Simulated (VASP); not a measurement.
# How U changes TaMn

Aim: follow the moments and the gap of TaMn as U grows. The cell is invented: it takes the structure of a Materials Project entry for VCr (space group 65 there), with all of its atoms replaced by other elements, volume scaled by an estimate. It may not be a known or stable phase.

Method: PBE, spin-polarised from a ferromagnetic start (one magnetic atom a cell); plane waves and PAW (Ta, Mn), in the first sound run; inputs show where later runs differ, in VASP 6.6.1.

Report form: the programs' logs are mostly left out.

### 1. Set-up

The structure is orthorhombic, space group Cmmm (No. 65). Conventional cell: a = 3.055 Å, b = 4.421 Å, c = 4.212 Å, α = 90.00°, β = 90.00°, γ = 90.00°. Nearest to Ta lie 4 Mn at 2.60 Å and 4 Ta at 2.69 Å. Nearest to Mn lie 4 Ta at 2.60 Å and 4 Mn at 2.69 Å. It derives from VCr. it takes the structure of a Materials Project entry for VCr (space group 65 there), with all of its atoms replaced by other elements, volume scaled by an estimate. Farther neighbours are not listed.

As a file:

```cif
data_structure
_symmetry_space_group_name_H-M 'P 1'
_symmetry_Int_Tables_number 1
_cell_length_a 2.6871
_cell_length_b 2.6871
_cell_length_c 4.2121
_cell_angle_alpha 90.000
_cell_angle_beta 90.000
_cell_angle_gamma 110.709
_cell_volume 28.45
loop_
_atom_site_label
_atom_site_type_symbol
_atom_site_fract_x
_atom_site_fract_y
_atom_site_fract_z
_atom_site_occupancy
Ta1 Ta 0.50000 0.50000 0.50000 1
Mn2 Mn 0.00000 0.00000 0.00000 1
```

### 2. Relax in the ferromagnetic state

All later runs share one geometry, relaxed here from a start with parallel moments.

INCAR reads:

```
SYSTEM = TaMn
PREC = Accurate
ENCUT = 350
EDIFF = 1E-05
NELM = 120
ISMEAR = 1
SIGMA = 0.1
LREAL = .FALSE.
ALGO = Normal
GGA = PE
NBANDS = 13
ISPIN = 2
MAGMOM = 0 4
LMAXMIX = 4
LORBIT = 11
LWAVE = .FALSE.
LCHARG = .FALSE.
IBRION = 2
NSW = 40
ISIF = 3
EDIFFG = -0.02
POTIM = 0.4
```

POSCAR reads:

```
TaMn
1.0
    1.5276110000     -2.2106570000      0.0000000000
    1.5276110000      2.2106570000      0.0000000000
    0.0000000000      0.0000000000      4.2121010000
Ta Mn
1 1
Direct
    0.5000000000      0.5000000000      0.5000000000
    0.0000000000      0.0000000000      0.0000000000
```

KPOINTS reads:

```
Automatic mesh
0
Gamma
9 9 5
0 0 0
```

The projector-augmented-wave data sets are Ta and Mn (PBE family, release 64).

Started as:

```bash
$ mpirun -np 1 vasp_std
```

The job ended after 3 min (1 MPI rank of AMD EPYC 7R43, shared host; peak memory 0.12 GiB).

The magnetic state follows from one typed start and may not be the lowest. The k-mesh is coarse for a metal. LASPH is off, so gradient terms of the non-spherical density inside the spheres are left out; for open d or f shells this can shift gaps and moments. The data sets Ta and Mn keep the semicore shell frozen, which is cheaper and a little less accurate. The run keeps the 8 symmetry operations of its start, so it cannot find a distortion of lower symmetry.

The steps of the relaxation:

```tsv
step	energy less that of the first step (eV)	largest force (eV/Å)	pressure (GPa)	volume (Å³)
1	0.0000	0.0000	3.79	28.45
2	-0.0430	0.0000	-3.57	29.55
3	-0.0459	0.0000	-4.26	29.68
4	-0.0651	0.0000	1.52	28.92
5	-0.0669	0.0000	0.22	29.09
6	-0.0669	0.0000	0.07	29.10
7	-0.0670	0.0000	0.16	29.12
8	-0.0670	0.0000	-0.30	29.18
9	-0.0671	0.0000	-0.44	29.15
10	-0.0671	0.0000	-0.26	29.13
11	-0.0671	0.0000	0.16	29.08
```

```tsv
conventional cell, symmetrised	before	after	change
a (Å)	3.055	3.161	+3.5 %
b (Å)	4.421	4.594	+3.9 %
c (Å)	4.212	4.006	-4.9 %
volume (Å³/atom)	14.22	14.54	+2.2 %
```

The relaxed structure:

```xyz
2
Lattice="1.5804 -2.2971 0.0000 1.5804 2.2971 0.0000 0.0000 0.0000 4.0057" Properties=species:S:1:pos:R:3 pbc="T T T"
Ta    1.5804    0.0000    2.0028
Mn    0.0000    0.0000    0.0000
```

This step gave:

```
electronic cycles                                 : 82
electrons                                         : 12
free energy (TOTEN)                               : -20.74 eV
energy at zero smearing                           : -20.74 eV
Fermi energy                                      : 6.291 eV
moment of the cell, from the last line of the log : 0.4796 μB
metallic                                          : yes
```

Spin moment in the PAW sphere by atom:

```tsv
atom	spin moment in the PAW sphere (μB)
Ta1	-0.268
Mn2	0.721
```

The run ended after 11 ionic steps, 0.067 eV below its first step, once forces and stress met EDIFFG = -0.02.

### 3. Series over U, start order fm, U 0

This step: PBE, spin-polarised from a ferromagnetic start; plane waves and PAW (Ta, Mn); invented cell (VASP 6.6.1).

System of this step: TaMn. It takes space group Cmmm (No. 65, orthorhombic). The conventional cell has a = 3.161 Å, b = 4.594 Å, c = 4.006 Å, α = 90.00°, β = 90.00°, γ = 90.00°. Nearest to Ta lie 4 Mn at 2.55 Å and 4 Ta at 2.79 Å. Nearest to Mn lie 4 Ta at 2.55 Å and 4 Mn at 2.79 Å. it takes the structure of a Materials Project entry for VCr (space group 65 there), with all of its atoms replaced by other elements, volume scaled by an estimate. Farther neighbours are not listed.

U penalises partly filled orbitals; repeating the run over U shows how far moments and gap depend on it.

INCAR reads:

```
SYSTEM = TaMn
PREC = Accurate
ENCUT = 350
EDIFF = 1E-06
NELM = 150
ISMEAR = 1
SIGMA = 0.1
LREAL = .FALSE.
ALGO = Normal
GGA = PE
NBANDS = 20
ISPIN = 2
MAGMOM = 0 0 4 4
LMAXMIX = 4
LORBIT = 11
LWAVE = .FALSE.
LCHARG = .FALSE.
AMIX = 0.2
BMIX = 1E-04
AMIX_MAG = 0.8
BMIX_MAG = 1E-04
NEDOS = 1200
```

POSCAR reads:

```
TaMn
1.0
    1.5803998169     -2.2971203963      0.0000000000
    1.5803998169      2.2971203963      0.0000000000
    0.0000000000      0.0000000000      8.0113817428
Ta Mn
2 2
Direct
    0.5000000000      0.5000000000      0.2500000000
    0.5000000000      0.5000000000      0.7500000000
    0.0000000000      0.0000000000      0.0000000000
    0.0000000000      0.0000000000      0.5000000000
```

KPOINTS reads:

```
Automatic mesh
0
Gamma
7 7 2
0 0 0
```

Started as:

```bash
$ mpirun -np 1 vasp_std
```

The job ended after 68 s (1 MPI rank; peak memory 0.14 GiB).

This step gave:

* electronic cycles: 18
* electrons: 24
* free energy (TOTEN): -41.46 eV
* energy at zero smearing: -41.46 eV
* Fermi energy: 6.351 eV
* moment of the cell, from the last line of the log: 0.7383 μB

Spin moment in the PAW sphere by atom:

```tsv
atom	spin moment in the PAW sphere (μB)
Ta1	-0.197
Ta2	-0.197
Mn3	0.548
Mn4	0.548
```

Energy at zero smearing: -41.46001 eV.

The run ends at a pressure of -0.24 GPa.

### 4. Series over U, start order AFM, U 0

This step: PBE, spin-polarised from an antiferromagnetic start; plane waves and PAW (Ta, Mn); invented cell (VASP 6.6.1).

Edit INCAR of step 3 so:

```diff
@@ -10,5 +10,5 @@
 GGA = PE
-NBANDS = 20
+NBANDS = 28
 ISPIN = 2
-MAGMOM = 0 0 4 4
+MAGMOM = 0 0 4 -4
 LMAXMIX = 4
```

POSCAR is that of step 3.

KPOINTS is that of step 3.

Started as:

```bash
$ mpirun -np 1 vasp_std
```

Wall time 94 s (1 MPI rank); peak memory 0.15 GiB.

This step gave:

```
electronic cycles       : 19
free energy (TOTEN)     : -41.45 eV
energy at zero smearing : -41.45 eV
Fermi energy            : 6.316 eV
DOS at the Fermi level  : 3.812 states/eV/cell
```

Spin moment in the PAW sphere by atom:

```tsv
atom	spin moment in the PAW sphere (μB)
Ta1	0.000
Ta2	0.000
Mn3	0.403
Mn4	-0.403
```

The density of states has structure finer than the step of the table below, so its rows give means over 0.5 eV, whole bins alone (the curve runs from -9.32 to 7.99 eV). Peaks (eV: height): total up = total down -1.98: 5.78, -1.56: 5.44, -1.29: 4.64, 0.67: 4.54; Ta s up = Ta s down -6.82: 0.360, -5.51: 0.679, -4.51: 0.776, -4.31: 0.431; Ta p up = Ta p down -1.98: 0.354, -1.56: 0.322, -1.15: 0.439, 7.49: 0.300; Ta d up = Ta d down -1.98: 1.95, 3.08: 1.58, 4.30: 2.55, 5.24: 1.78; Mn d up = Mn d down -1.98: 2.89, -1.56: 3.02, -1.29: 2.57, 0.67: 3.14.

Table of density of states by energy, zero at the Fermi level; means over each step; values in states/eV/cell:

```tsv
energy (eV)	total up = total down	Ta s up = Ta s down	Ta p up = Ta p down	Ta d up = Ta d down	Mn d up = Mn d down
-9.0	0	0	0	0	0
-8.5	0.00261	0.00153	0	8.0e-6	0
-8.0	0.0210	0.0122	1.2e-5	8.8e-5	4.8e-5
-7.5	0.170	0.0937	0.00583	0.00161	4.3e-4
-7.0	0.171	0.0930	0.0101	0.00370	0.00122
-6.5	0.137	0.0717	0.0104	0.00360	7.4e-4
-6.0	0.266	0.121	0.0241	0.0125	0.00375
-5.5	0.508	0.238	0.0463	0.0509	0.0185
-5.0	0.207	0.0621	0.0213	0.0460	0.0128
-4.5	1.38	0.333	0.106	0.426	0.172
-4.0	1.70	0.158	0.112	0.674	0.335
-3.5	1.91	0.131	0.0978	0.830	0.466
-3.0	1.75	0.105	0.0946	0.656	0.587
-2.5	1.73	0.0295	0.104	0.605	0.784
-2.0	3.75	0.0242	0.194	1.29	1.90
-1.5	4.02	0.0275	0.239	1.02	2.27
-1.0	3.42	0.0467	0.308	0.800	1.90
-0.5	1.78	0.0144	0.169	0.385	0.985
0.0	2.05	0.0236	0.113	0.293	1.43
0.5	3.23	0.0305	0.100	0.712	2.15
1.0	1.97	0.0239	0.0636	0.479	1.27
1.5	1.68	0.00827	0.149	0.569	0.806
2.0	1.88	0.0227	0.110	0.760	0.857
2.5	1.94	0.0283	0.128	0.827	0.822
3.0	1.59	0.0282	0.0619	1.05	0.370
3.5	1.75	0.0402	0.0314	1.10	0.437
4.0	1.55	0.0136	0.0547	1.16	0.237
4.5	1.47	0.00607	0.0619	1.10	0.183
5.0	0.808	0.0140	0.0467	0.591	0.0923
5.5	0.983	0.0447	0.121	0.550	0.123
6.0	0.801	0.0130	0.118	0.463	0.107
6.5	0.663	0.0201	0.108	0.352	0.0626
7.0	0.832	0.0305	0.143	0.338	0.119
7.5	0.756	0.0356	0.111	0.291	0.0795
```

Energy at zero smearing: -41.45100 eV.

### 5. Series over U, start order fm, U 3

This step: PBE, DFT+U (Mn d 3 eV), spin-polarised from a ferromagnetic start; plane waves and PAW (Ta, Mn); invented cell (VASP 6.6.1).

Edit INCAR of step 4 so:

```diff
@@ -10,5 +10,12 @@
 GGA = PE
-NBANDS = 28
+NBANDS = 20
 ISPIN = 2
-MAGMOM = 0 0 4 -4
+MAGMOM = 0 0 4 4
+LDAU = .TRUE.
+LDAUTYPE = 2
+LDAUL = -1 2
+LDAUU = 0 3
+LDAUJ = 0 0
+LDAUPRINT = 1
+LASPH = .TRUE.
 LMAXMIX = 4
```

POSCAR is that of step 4.

KPOINTS is that of step 4.

Started as:

```bash
$ mpirun -np 1 vasp_std
```

Elapsed: 92 s, on 1 MPI rank; peak memory 0.14 GiB.

A U on the itinerant d states of such a compound is hard to justify; it moves the bands at the Fermi level and favours large moments.

Spin moment in the PAW sphere by atom:

```tsv
atom	spin moment in the PAW sphere (μB)
Ta1	-0.71
Ta2	-0.71
Mn3	3.27
Mn4	3.27
```

Energy at zero smearing: -35.72949 eV.

### 6. Series over U, start order AFM, U 3

This step: PBE, DFT+U (Mn d 3 eV), spin-polarised from an antiferromagnetic start; plane waves and PAW (Ta, Mn); invented cell (VASP 6.6.1).

Edit INCAR of step 5 so:

```diff
@@ -10,5 +10,5 @@
 GGA = PE
-NBANDS = 20
+NBANDS = 28
 ISPIN = 2
-MAGMOM = 0 0 4 4
+MAGMOM = 0 0 4 -4
 LDAU = .TRUE.
```

POSCAR is that of step 5.

KPOINTS is that of step 5.

Started as:

```bash
$ mpirun -np 1 vasp_std
```

Run time: 2 min. Hardware: 1 MPI rank; peak memory 0.15 GiB.

Spin moment in the PAW sphere by atom:

```tsv
atom	spin moment in the PAW sphere (μB)
Ta1	0.00
Ta2	0.00
Mn3	3.13
Mn4	-3.13
```

Energy at zero smearing: -35.75218 eV.

The run ends at a pressure of 21.70 GPa.

### 7. Series over U, start order fm, U 4

This step: PBE, DFT+U (Mn d 4 eV), spin-polarised from a ferromagnetic start; plane waves and PAW (Ta, Mn); invented cell (VASP 6.6.1).

Edit INCAR of step 6 so:

```diff
@@ -10,10 +10,10 @@
 GGA = PE
-NBANDS = 28
+NBANDS = 20
 ISPIN = 2
-MAGMOM = 0 0 4 -4
+MAGMOM = 0 0 4 4
 LDAU = .TRUE.
-LDAUTYPE = 2
+LDAUTYPE = 1
 LDAUL = -1 2
-LDAUU = 0 3
-LDAUJ = 0 0
+LDAUU = 0 4
+LDAUJ = 0 0.5
 LDAUPRINT = 1
```

POSCAR is that of step 6.

KPOINTS is that of step 6.

Started as:

```bash
$ mpirun -np 1 vasp_std
```

Run time: 88 s. Hardware: 1 MPI rank; peak memory 0.14 GiB.

Energy at zero smearing: -35.05596 eV.

The run ends at a pressure of 26.89 GPa.

### 8. Series over U, start order AFM, U 4

This step: PBE, DFT+U (Mn d 4 eV), spin-polarised from an antiferromagnetic start; plane waves and PAW (Ta, Mn); invented cell (VASP 6.6.1).

Edit INCAR of step 7 so:

```diff
@@ -12,3 +12,3 @@
 ISPIN = 2
-MAGMOM = 0 0 4 4
+MAGMOM = 0 0 4 -4
 LDAU = .TRUE.
```

POSCAR is that of step 7.

KPOINTS is that of step 7.

Started as:

```bash
$ mpirun -np 1 vasp_std
```

The job ended after 7.6 min (1 MPI rank; peak memory 0.15 GiB).

Energy at zero smearing: -35.06882 eV.

The run ends at a pressure of 23.93 GPa.

### 9. Series over U, start order fm, U 5

This step: PBE, DFT+U (Mn d 5 eV), spin-polarised from a ferromagnetic start; plane waves and PAW (Ta, Mn); invented cell (VASP 6.6.1).

Edit INCAR of step 8 so:

```diff
@@ -12,8 +12,8 @@
 ISPIN = 2
-MAGMOM = 0 0 4 -4
+MAGMOM = 0 0 4 4
 LDAU = .TRUE.
-LDAUTYPE = 1
+LDAUTYPE = 2
 LDAUL = -1 2
-LDAUU = 0 4
-LDAUJ = 0 0.5
+LDAUU = 0 5
+LDAUJ = 0 0
 LDAUPRINT = 1
```

POSCAR is that of step 8.

KPOINTS is that of step 8.

Started as:

```bash
$ mpirun -np 1 vasp_std
```

The job ended after 84 s (1 MPI rank; peak memory 0.14 GiB).

Spin moment in the PAW sphere by atom:

```tsv
atom	spin moment in the PAW sphere (μB)
Ta1	-0.77
Ta2	-0.77
Mn3	3.79
Mn4	3.79
```

Energy at zero smearing: -33.29647 eV.

The run ends at a pressure of 33.64 GPa.

### 10. Series over U, start order AFM, U 5

This step: PBE, DFT+U (Mn d 5 eV), spin-polarised from an antiferromagnetic start; plane waves and PAW (Ta, Mn); invented cell (VASP 6.6.1).

Edit INCAR of step 9 so:

```diff
@@ -10,5 +10,5 @@
 GGA = PE
-NBANDS = 20
+NBANDS = 28
 ISPIN = 2
-MAGMOM = 0 0 4 4
+MAGMOM = 0 0 4 -4
 LDAU = .TRUE.
```

POSCAR is that of step 9.

KPOINTS is that of step 9.

Started as:

```bash
$ mpirun -np 1 vasp_std
```

The job ended after 1.8 min (1 MPI rank; peak memory 0.15 GiB).

Spin moment in the PAW sphere by atom:

```tsv
atom	spin moment in the PAW sphere (μB)
Ta1	0.00
Ta2	0.00
Mn3	3.87
Mn4	-3.87
```

Energy at zero smearing: -33.31127 eV.

The run ends at a pressure of 34.84 GPa.

### 11. Series over U, start order fm, U 8

This step: PBE, DFT+U (Mn d 8 eV), spin-polarised from a ferromagnetic start; plane waves and PAW (Ta, Mn); invented cell (VASP 6.6.1).

Edit INCAR of step 10 so:

```diff
@@ -12,3 +12,3 @@
 ISPIN = 2
-MAGMOM = 0 0 4 -4
+MAGMOM = 0 0 4 4
 LDAU = .TRUE.
@@ -16,3 +16,3 @@
 LDAUL = -1 2
-LDAUU = 0 5
+LDAUU = 0 8
 LDAUJ = 0 0
```

POSCAR is that of step 10.

KPOINTS is that of step 10.

Started as:

```bash
$ mpirun -np 1 vasp_std
```

Run time: 98 s. Hardware: 1 MPI rank; peak memory 0.15 GiB.

Energy at zero smearing: -30.70825 eV.

The run ends at a pressure of 44.69 GPa.

### 12. Series over U, start order AFM, U 8

This step: PBE, DFT+U (Mn d 8 eV), spin-polarised from an antiferromagnetic start; plane waves and PAW (Ta, Mn); invented cell (VASP 6.6.1).

Edit INCAR of step 11 so:

```diff
@@ -12,3 +12,3 @@
 ISPIN = 2
-MAGMOM = 0 0 4 4
+MAGMOM = 0 0 4 -4
 LDAU = .TRUE.
```

POSCAR is that of step 11.

KPOINTS is that of step 11.

Started as:

```bash
$ mpirun -np 1 vasp_std
```

Wall time 98 s (1 MPI rank); peak memory 0.15 GiB.

Energy at zero smearing: -30.81164 eV.

The run ends at a pressure of 44.67 GPa.

### 13. Summary

This step: DFT+U series, PBE; plane waves and PAW; invented cell (VASP 6.6.1).

Derived from the runs above.

Energies at different U are not comparable. U series, by row:

```tsv
U (eV)	J (eV)	LDAUTYPE	start	energy (eV/atom)	mean moment (μB)	gap on the mesh (eV)	pressure (GPa)
0	0	-	fm	-10.37	0.548	0	-0.2355
0	0	-	afm	-10.36	0.403	0	-0.6649
3	0	2	fm	-8.932	3.266	0	23.27
3	0	2	afm	-8.938	3.131	0	21.7
4	0.5	1	fm	-8.764	3.463	0	26.89
4	0.5	1	afm	-8.767	3.263	0	23.93
5	0	2	fm	-8.324	3.789	0	33.64
5	0	2	afm	-8.328	3.872	0	34.84
8	0	2	fm	-7.677	4.267	0	44.69
8	0	2	afm	-7.703	4.305	0	44.67
```

### 14. Summary of results

```yaml
u_0_ev_j_0_ev_fm_start: mean size of the moments 0.55 μB
u_0_ev_j_0_ev_afm_start: mean size of the moments 0.40 μB
u_3_ev_j_0_ev_fm_start: mean size of the moments 3.27 μB
u_3_ev_j_0_ev_afm_start: mean size of the moments 3.13 μB
u_4_ev_j_0p5_ev_fm_start: mean size of the moments 3.46 μB
u_4_ev_j_0p5_ev_afm_start: mean size of the moments 3.26 μB
u_5_ev_j_0_ev_fm_start: mean size of the moments 3.79 μB
u_5_ev_j_0_ev_afm_start: mean size of the moments 3.87 μB
u_8_ev_j_0_ev_fm_start: mean size of the moments 4.27 μB
u_8_ev_j_0_ev_afm_start: mean size of the moments 4.30 μB
```

**Reading.** For the ferromagnetic start without J, from U = 0 to 8 eV the mean moment goes from 0.55 to 4.27 μB, the cell stays metallic, and the pressure goes from -0.2 to 44.7 GPa. The run without U also lacks LASPH, so its row differs in more than U. A jump between neighbouring rows can also mean that the runs ended in different spin or orbital states. U acts inside the PAW spheres, so the same number means something else in a code with other projectors.

[Lines on the potential files, build, host, timing and source positions are cut from VASP's logs without a mark.]

[Logs are printed without paths, hosts, clocks, repeated set-up lines and the standing remarks that a program may print on its own settings, such as how far it seeks lower states.]

[Hosts, paths, dates, database ids (printed as entryN), source tags and the programs' standing remarks are cut or masked in the printed files.]

[Runs that stopped without an error message from VASP are left out.]

[In band tables of VASP the shares of atoms and orbitals are scaled to a sum of 1 inside the atoms' spheres.]
